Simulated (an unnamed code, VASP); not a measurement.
# Ti3Ga in two plane-wave programs, part 2 of 2

Aim: how closely do two programs agree when they are given the same cell, functional and k mesh?

VASP 6.6.1 and the unnamed code.

So far: Set-up; VASP: single point, PBEsol.

### 3. The unnamed code: single point, PBEsol

Level of this step: the unnamed code beside VASP: Kohn-Sham DFT, plane waves, PBEsol (unnamed code).

The unnamed code runs on its default PAW (the set named soft_2) files.

The same cell, functional, mesh and smearing now go to the unnamed code, which takes its cutoff from its data sets.

input.yaml

```yaml
crystal:
  lattice:
    - [3.90397662, 0.0, 0.0]
    - [0.0, 3.90397662, 0.0]
    - [0.0, 0.0, 25.659119325]
  atoms:
    - { symbol: Ti, position: [0.5, 0.0, 0.29229374] }
    - { symbol: Ti, position: [0.0, 0.5, 0.29229374] }
    - { symbol: Ti, position: [0.0, 0.0, 0.37537625] }
    - { symbol: Ti, position: [0.0, 0.5, 0.45845875] }
    - { symbol: Ti, position: [0.5, 0.0, 0.45845875] }
    - { symbol: Ti, position: [0.5, 0.5, 0.5382757278] }
    - { symbol: Ti, position: [0.5, 0.0, 0.6222962455] }
    - { symbol: Ti, position: [0.0, 0.5, 0.6222962455] }
    - { symbol: Ti, position: [0.0, 0.0, 0.6995752525] }
    - { symbol: Ga, position: [0.5, 0.5, 0.37537625] }
    - { symbol: Ga, position: [0.0, 0.0, 0.5394358202] }
    - { symbol: Ga, position: [0.5, 0.5, 0.6983271701] }
hamiltonian:
  xc: pbesol
  pseudopotentials: { kind: paw }
kpoints:
  mp_grid: { grid: [5, 5, 1] }
scf:
  occupations: { method: methfessel_paxton, width: 0.2 }
  n_extra_bands: 7
efield:
  axis: 3
  dipole_correction: true
  ramp_width: 0.04
output:
  forces: true
  eigenvalues: true
```

The run is started by

```bash
> dft run input.yaml --threads 4 --pin off --max-ram 9216MiB --backend cpu --events-out ev --progress --plain --runs-dir out
```

Numbers of over 12 decimals in the logs are rounded to 6 here.

The log of the run:

```text
scf.n_extra_bands = 7 over 74 filled bands (N_el = 147.0): the run solves 81 bands
Engine: dft, aarch64-unknown-linux-gnu
Pseudopotentials: kind: paw
Pseudopotential: Ti, paw, valence charge 12, recommended cutoff 420 eV (normal), Ti.paw
Pseudopotential: Ga, paw, valence charge 13, recommended cutoff 420 eV (normal), Ga.paw
Functional definition: PBEsol
  exchange = pbesol_x
  correlation = pbesol_c
Crystal: 12 atoms, lattice volume = 391.071 Å³
Basis set: ecut = 420 eV, 7725 PW (Γ), exchange–correlation on 54×54×360 points (8 copies of the dense FFT grid, shifted against one another)
Bands: 81, of which v1, the nominal top of the filled ones, is band 74 counted from 1 (73 counted from 0)
Symmetry: 8 space group operations
Space group: P4mm (ITA 99), of the structure as read, at distance tolerance 7.3e-5 Å
k-points: 6 of 25
Non-local potential: Ti, projectors of the file, l = 0: 3, l = 1: 2, l = 2: 3, l = 3: 1
Non-local potential: Ga, projectors of the file, l = 0: 2, l = 1: 2, l = 2: 3, l = 3: 1
PAW form: soft (Blöchl's): semilocal exchange-correlation on the pseudo side does not see the compensation charge
PAW frozen core: Ti, regenerated for the run's functional, and the local potential with it (the file was generated under x = pbe(κ = 0.804, μ = 0.219515), c = pbe(β = 0.066725))
PAW frozen core: Ga, regenerated for the run's functional, and the local potential with it (the file was generated under x = pbe(κ = 0.804, μ = 0.219515), c = pbe(β = 0.066725))
PAW one-centre angular grid: Ti, 590 points (default); XC on 64 Gauss nodes
PAW one-centre angular grid: Ga, 590 points (default); XC on 64 Gauss nodes
Initial density: superposition of atomic densities (neutral atoms: chi_scale 0, normalization atom), corrected by the library's trained network
Initial wavefunctions: pseudopotential atomic-orbital guess
Functional: x = pbesol(κ = 0.804, μ = 0.123457), c = pbesol(β = 0.046)
SCF iter   1: F=—  HF=-33494.987600 eV  |F-HF|=—  |Δ(HF+E_count)|=         —  Δρ=9.80e-3  dr2=2.81e0  ethr=1.77e-3  p=0.008 e·Å  D=3.66e-3 V/Å  ΔV_dip=-0.09 eV  dr2_dipole=1.08e-3  V_vac-E_F(+/−)=3.89/3.98 eV  ⟨swp⟩=7.8  Hψ=2078  notcnv=0
efield: sawtooth ramp at fractional position 0.9759 (placed from the atoms, in the widest stretch of the axis that holds none; the zero of the levels goes with the place), width 0.0400; the density the first Hamiltonian is built on has a dipole p = 0.008 e·Å; the dipole correction subtracts the counter field D = 3.66e-3 V/Å, which shifts the + side's vacuum level by -0.09 eV against the − side's; the planar-averaged density in the ramp window peaks in size at 9.4e-5 e/Å³
preconditioner: auto → LDOS  [metal: Δε(μ)=0.053 eV  Ē_g=7.464 eV  σ=0.200 eV  W_gap=0.22  n_scr=82 (ndim 8)  ℏωp=16.3 eV  f_vac=0.451  D(μ)=14.11/eV (n_scr^D=124)  β→1.0]
SCF iter   2: F=—  HF=-33494.921458 eV  |F-HF|=—  |Δ(HF+E_count)|=   6.61e-2  S|Δr|=    0.00e0  Δρ=5.00e-3  dr2=2.05e-1  ethr=1.77e-3  p=0.024 e·Å  D=1.11e-2 V/Å  ΔV_dip=-0.29 eV  dr2_dipole=3.70e-4  V_vac-E_F(+/−)=4.01/4.30 eV  ⟨swp⟩=2.0  Hψ=626  notcnv=0
SCF iter   3: F=—  HF=-33494.908881 eV  |F-HF|=—  |Δ(HF+E_count)|=   1.26e-2  S|Δr|=    0.00e0  Δρ=1.13e-3  dr2=2.14e-2  ethr=1.40e-4  p=0.023 e·Å  D=1.07e-2 V/Å  ΔV_dip=-0.27 eV  dr2_dipole=1.49e-4  V_vac-E_F(+/−)=4.00/4.27 eV  ⟨swp⟩=2.0  Hψ=630  notcnv=0
SCF iter   4: F=—  HF=-33494.907922 eV  |F-HF|=—  |Δ(HF+E_count)|=   9.59e-4  S|Δr|=    0.00e0  Δρ=4.31e-4  dr2=4.18e-3  ethr=1.45e-5  p=0.027 e·Å  D=1.26e-2 V/Å  ΔV_dip=-0.32 eV  dr2_dipole=2.63e-3  V_vac-E_F(+/−)=4.00/4.32 eV  ⟨swp⟩=2.0  Hψ=613  notcnv=0
SCF iter   5: F=—  HF=-33494.907882 eV  |F-HF|=—  |Δ(HF+E_count)|=   4.02e-5  S|Δr|=    0.00e0  Δρ=1.15e-4  dr2=2.38e-4  ethr=2.84e-6  p=0.029 e·Å  D=1.36e-2 V/Å  ΔV_dip=-0.35 eV  dr2_dipole=2.57e-4  V_vac-E_F(+/−)=3.99/4.34 eV  ⟨swp⟩=2.0  Hψ=593  notcnv=0
SCF iter   6: F=—  HF=-33494.907896 eV  |F-HF|=—  |Δ(HF+E_count)|=   1.43e-5  S|Δr|=    0.00e0  Δρ=1.09e-4  dr2=1.21e-4  ethr=1.62e-7  p=0.032 e·Å  D=1.48e-2 V/Å  ΔV_dip=-0.38 eV  dr2_dipole=7.53e-5  V_vac-E_F(+/−)=3.99/4.36 eV  ⟨swp⟩=2.5  Hψ=737  notcnv=0
SCF iter   7: F=—  HF=-33494.907888 eV  |F-HF|=—  |Δ(HF+E_count)|=   7.71e-6  S|Δr|=    0.00e0  Δρ=5.56e-5  dr2=5.71e-5  ethr=8.22e-8  p=0.033 e·Å  D=1.55e-2 V/Å  ΔV_dip=-0.40 eV  dr2_dipole=1.04e-5  V_vac-E_F(+/−)=3.98/4.38 eV  ⟨swp⟩=2.2  Hψ=718  notcnv=0
SCF iter   8: F=—  HF=-33494.907541 eV  |F-HF|=—  |Δ(HF+E_count)|=   3.47e-4  S|Δr|=    0.00e0  Δρ=3.29e-5  dr2=2.98e-5  ethr=3.89e-8  p=0.034 e·Å  D=1.58e-2 V/Å  ΔV_dip=-0.41 eV  dr2_dipole=7.76e-6  V_vac-E_F(+/−)=3.98/4.38 eV  ⟨swp⟩=2.0  Hψ=702  notcnv=0
SCF iter   9: F=—  HF=-33494.907542 eV  |F-HF|=—  |Δ(HF+E_count)|=   8.23e-7  S|Δr|=    0.00e0  Δρ=1.69e-5  dr2=7.19e-6  ethr=2.03e-8  p=0.035 e·Å  D=1.61e-2 V/Å  ΔV_dip=-0.41 eV  dr2_dipole=3.09e-6  V_vac-E_F(+/−)=3.98/4.39 eV  ⟨swp⟩=2.0  Hψ=715  notcnv=0
SCF iter  10: F=—  HF=-33494.907542 eV  |F-HF|=—  |Δ(HF+E_count)|=   1.05e-7  S|Δr|=    0.00e0  Δρ=5.48e-6  dr2=5.69e-7  ethr=4.89e-9  p=0.035 e·Å  D=1.62e-2 V/Å  ΔV_dip=-0.41 eV  dr2_dipole=1.88e-7  V_vac-E_F(+/−)=3.98/4.39 eV  ⟨swp⟩=2.0  Hψ=646  notcnv=0
SCF iter  11: F=-33494.907542 eV  HF=-33494.907542 eV  |F-HF|=6.29e-9  |Δ(HF+E_count)|=   5.60e-8  S|Δr|=    0.00e0  Δρ=1.34e-6  dr2=1.33e-8  ethr=6.80e-11  p=0.035 e·Å  D=1.62e-2 V/Å  ΔV_dip=-0.42 eV  dr2_dipole=6.26e-9  V_vac-E_F(+/−)=3.98/4.39 eV  ⟨swp⟩=5.2  Hψ=2107  notcnv=0
SCF 1 converged in 11 iterations: F = -33494.907542 eV  dr2 = 1.33e-8
  greatest PAW one-centre occupation: 0.999 electrons in one spin orbital (limit 2), on the Ti atom at site 7 (counted from 0), in its partial waves of l = 0
SCF converged after 11 iterations
Stability not checked: this state was not tested for a lower state beside it, because cold or Methfessel-Paxton smearing, or corrected tetrahedra, fill the levels in a way that the test cannot read (fill_not_monotonic; see scf.lower_state_search)
Free energy (F): -33494.907542 eV
Harris-Foulkes:  -33494.907542 eV  (|F-HF|=6.29e-9)
Internal energy: -33494.891653 eV  (E = F + TS)
E sigma→0 (E₀):  -33494.903570 eV
Entropy (-TS):   -0.015889 eV (-1.324 meV/atom)
Fermi energy:    4.708769 eV
Dipole field:    D = 0.016111 V/Å  (p = 0.034819 e·Å, saw-weighted, corrected)
Work function:   Φ+ = 3.9771 eV   Φ− = 4.3905 eV
Levels:          The Fermi level and band energies are counted from a zero that moves with the ramp; work functions are not
--- Per-component energies (eV) ---
  E_band       = -2613.253422
  E_kinetic    = 2803.831661
  E_local      = -157593.106621  (includes V_loc(G=0)·N_el)
  E_nonlocal   = 1360.380109
  E_hartree    = 77422.267668
  E_xc         = -1077.622997
  E_vxc        = -1269.993241  (∫ρ·V_xc dr)
  E_paw        = -15045.657548  (= ΣΔE_a)
  E_vpaw       = -2758.759990  (= ΣTr[D̂ρ^β])
  E_aug_tail   = 0.000790  (compensation charges beyond the density's cutoff)
  E_efield     = 0.000280  (sawtooth field / dipole correction)
  E_vefield    = -0.156667  (∫n·V_field dr)
  E_ewald      = 58631.171611
  E_core_change = 3.843392  (= ΣΔE_core)
  E_smearing   = -0.015889  (= −TS)
  E_closure    = 0.000000  (closes the sum)
  Σ components = -33494.907542   (vs F -33494.907542, Δ=0.00e0)
--- Forces (eV/Å), atoms counted from 1 ---
  atom   1  Ti    -0.00000000     0.00000000     0.74909727
  atom   2  Ti    -0.00000000     0.00000000     0.74909727
  atom   3  Ti    -0.00000000     0.00000000    -0.84793065
  atom   4  Ti     0.00000000     0.00000000    -0.19042948
  atom   5  Ti     0.00000000     0.00000000    -0.19042948
  atom   6  Ti    -0.00000000     0.00000000     0.05447372
  atom   7  Ti    -0.00000000     0.00000000    -0.05750541
  atom   8  Ti    -0.00000000     0.00000000    -0.05750541
  atom   9  Ti     0.00000000     0.00000000     0.16305071
  atom  10  Ga     0.00000000     0.00000000    -0.34925061
  atom  11  Ga     0.00000000     0.00000000     0.02655323
  atom  12  Ga    -0.00000000     0.00000000    -0.04915356
  max |Σ_I F_I| component: 6.76e-5 eV/Å
--- Band table (eV; the first three rows and the last of 6) ---
  k-point 0: bands = [... 70 lower, 4.0083, 4.3466, 4.6409, 4.7508, 4.9616, 5.1315, 5.2089, 5.2089, ... 3 higher]
  k-point 1: bands = [... 70 lower, 4.1643, 4.3867, 4.6754, 4.7521, 4.7705, 4.8571, 5.0696, 5.0729, ... 3 higher]
  k-point 2: bands = [... 70 lower, 4.3116, 4.5357, 4.6992, 5.0221, 5.0606, 5.1896, 5.2122, 5.3482, ... 3 higher]
  k-point 5: bands = [... 70 lower, 4.3454, 4.4833, 4.5537, 4.7586, 4.9344, 4.9796, 5.0589, 5.1510, ... 3 higher]
```

It took 6.7 s on 4 threads of Arm Neoverse V1, shared host; peak memory 0.93 GiB; 26 s of CPU time.

### 4. Differences

Known differences besides the PAW data sets themselves: the data sets hold 147 valence electrons in the unnamed code (default PAW (the set named soft_2) files) and 45 in VASP; the cutoff is 420 eV in the unnamed code and 300 eV in VASP (PREC = Normal); the unnamed code makes its cores anew for this functional, VASP keeps those of its PBE data sets; VASP leaves aspherical gradient terms in its spheres out (LASPH is not set), the unnamed code keeps them. Total energies have different zeros and are not compared.

The two programs side by side:

```
                                   quantity  unnamed  VASP  difference
 work function, lower of the two faces (eV)    3.98  3.97       +0.01
work function, higher of the two faces (eV)    4.39  4.38       +0.02
```

Forces on 10 of the 12 atoms, picked by the larger force of the two programs (eV/Å; atoms numbered as in POSCAR):

| atom | unnamed code x, y, z | VASP x, y, z |
| --- | --- | --- |
| Ti1 | 0.000, 0.000, 0.749 | 0.000, 0.000, 0.788 |
| Ti2 | 0.000, 0.000, 0.749 | 0.000, 0.000, 0.788 |
| Ti3 | 0.000, 0.000, -0.848 | 0.000, 0.000, -0.869 |
| Ti4 | 0.000, 0.000, -0.190 | 0.000, 0.000, -0.177 |
| Ti5 | 0.000, 0.000, -0.190 | 0.000, 0.000, -0.177 |
| Ti6 | 0.000, 0.000, 0.054 | 0.000, 0.000, 0.017 |
| Ti7 | 0.000, 0.000, -0.058 | 0.000, 0.000, -0.004 |
| Ti8 | 0.000, 0.000, -0.058 | 0.000, 0.000, -0.004 |
| Ti9 | 0.000, 0.000, 0.163 | 0.000, 0.000, 0.007 |
| Ga10 | 0.000, 0.000, -0.349 | 0.000, 0.000, -0.360 |

The forces differ by 32 meV/Å r.m.s., which is 12.8 % of the r.m.s. force of 0.25 eV/Å (both taken over all components).

### 5. Further runs

The difference is large enough to ask for its cause, so further runs change the set-up of one program at a time, as the table lists.

```csv
run,r.m.s. force difference (% of the r.m.s. force)
as above,13
"cores kept as stored, as VASP does, whose cores stay as stored",13
norm-conserving potentials (cutoff 1143 eV),13
```

Wall times of the further runs, in the table's order: the unnamed code 6.5 s and the unnamed code 33 s, on 4 threads of Arm Neoverse V1, shared host.

### 6. What came out

```yaml
r_m_s_force_difference_single_point_pbesol: 13 % of the r.m.s. force
```

**Reading.** The r.m.s. force difference is 13 % of the r.m.s. force (single point, PBEsol), beyond the 3 % picked in this series as the mark of a large difference. For single point, PBEsol: no further run halves the r.m.s. force difference; only the unnamed code's side was varied. 1 further run on this material is not shown. Differences of this kind measure data sets and numerical settings, not the functional's error against experiment.

[Lines on the potential files, build, host, timing and source positions are cut from VASP's logs without a mark.]

[Logs are printed without paths, hosts, clocks, repeated set-up lines and the standing remarks that a program may print on its own settings, such as how far it seeks lower states.]

[Hosts, paths, dates, database ids (printed as entryN), source tags and the programs' standing remarks are cut or masked in the printed files.]
